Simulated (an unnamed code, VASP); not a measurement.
**One calculation of HfMg3, two programs**

INCAR

```
PREC = Accurate
ENCUT = 520
EDIFF = 1E-6
ISMEAR = 0
SIGMA = 0.1
LREAL = F
LASPH = T
NELM = 80
ALGO = Normal
ISIF = 2
LWAVE = F
LCHARG = F
GGA = PS
```

The input KPOINTS:

```
regular mesh
0
Gamma
  9 5 5
```

POSCAR

```
HfMg3
1.0
    3.0257340000      0.0000000000      0.0000000000
    0.0000000000      5.0893230000      0.0000000000
    0.0000000000      0.0000000000      5.7935080000
Hf Mg
1 3
Cartesian
    1.5128670000      0.0000000000      0.9262776461
    1.5128670000      2.5446615000      4.9197485040
    0.0000000000      2.5446615000      1.9283691378
    0.0000000000      0.0000000000      3.8126207122
```

File input.yaml:

```yaml
crystal:
  lattice:
    - [3.025734, 0.0, 0.0]
    - [0.0, 5.089323, 0.0]
    - [0.0, 0.0, 5.793508]
  atoms:
    - { symbol: Hf, position: [0.5, 0.0, 0.159882] }
    - { symbol: Mg, position: [0.5, 0.5, 0.849183] }
    - { symbol: Mg, position: [0.0, 0.5, 0.33285] }
    - { symbol: Mg, position: [0.0, 0.0, 0.658085] }
hamiltonian:
  xc: pbesol
  pseudopotentials: { kind: paw }
kpoints:
  mp_grid: { grid: [9, 5, 5] }
scf:
  occupations: { method: gaussian, width: 0.1 }
output:
  forces: true
  stress: true
  eigenvalues: true
```

The cell comes from a database or a generator and needn't be the stable form of this composition.

Alike in both runs: task single point; functional PBEsol; k mesh 9 × 5 × 5; occupations gaussian, width 0.1 eV; no spin polarisation.

```csv
,VASP,unnamed code
version,VASP 6.6.1,unnamed code
potentials or method,"VASP PAW PBE potentials, release 54 (Hf_pv, Mg)",unnamed-code PAW
plane-wave cutoff (eV),520,420
valence electrons in the cell,16,56
```

|  | VASP | unnamed code | unnamed code less VASP |
| --- | --- | --- | --- |
| gap on the k mesh at the Fermi level (eV) | none | none | - |
| pressure (GPa) | -1.4 | -1.3 | +0.05 |
| largest component of the traceless stress (GPa) | 0.60 | 0.56 | -0.039 |
| rms of the force components (eV/Å) | 0.041 | 0.041 | 0.0000 |

Atom by atom the forces differ by 0.001 eV/Å (rms over components). A gap of «none» marks a metal or a gap that the smearing closes. The two sets of potentials don't hold the same shells in valence.

Caveats: the PAW data sets were made with another functional, which shifts forces and pressure a little (VASP); the PAW data sets come from PBE, with cores solved anew for the run's functional, which leaves a small shift of forces and pressure (unnamed code). The runs have no spin-orbit coupling, so splittings on Hf are missing.

Run times:

|  | VASP | unnamed code |
| --- | --- | --- |
| wall time | not given | 4.7 s |
| run on | 1 core | 2 threads |
| processor | Intel Xeon Platinum 8259CL (Skylake/Cascade Lake) | Arm Neoverse V2 |
| launch command | `mpirun -np 1 vasp_std > vasp.out` | `dft run input.yaml --threads 2 --pin off --max-ram 5632MiB --backend cpu --events-out ev --progress --plain --runs-dir out` |

Each time is that of a single run on a host shared with other jobs, which can slow it. A run may also have computed things that aren't shown. The unnamed code was a development build.
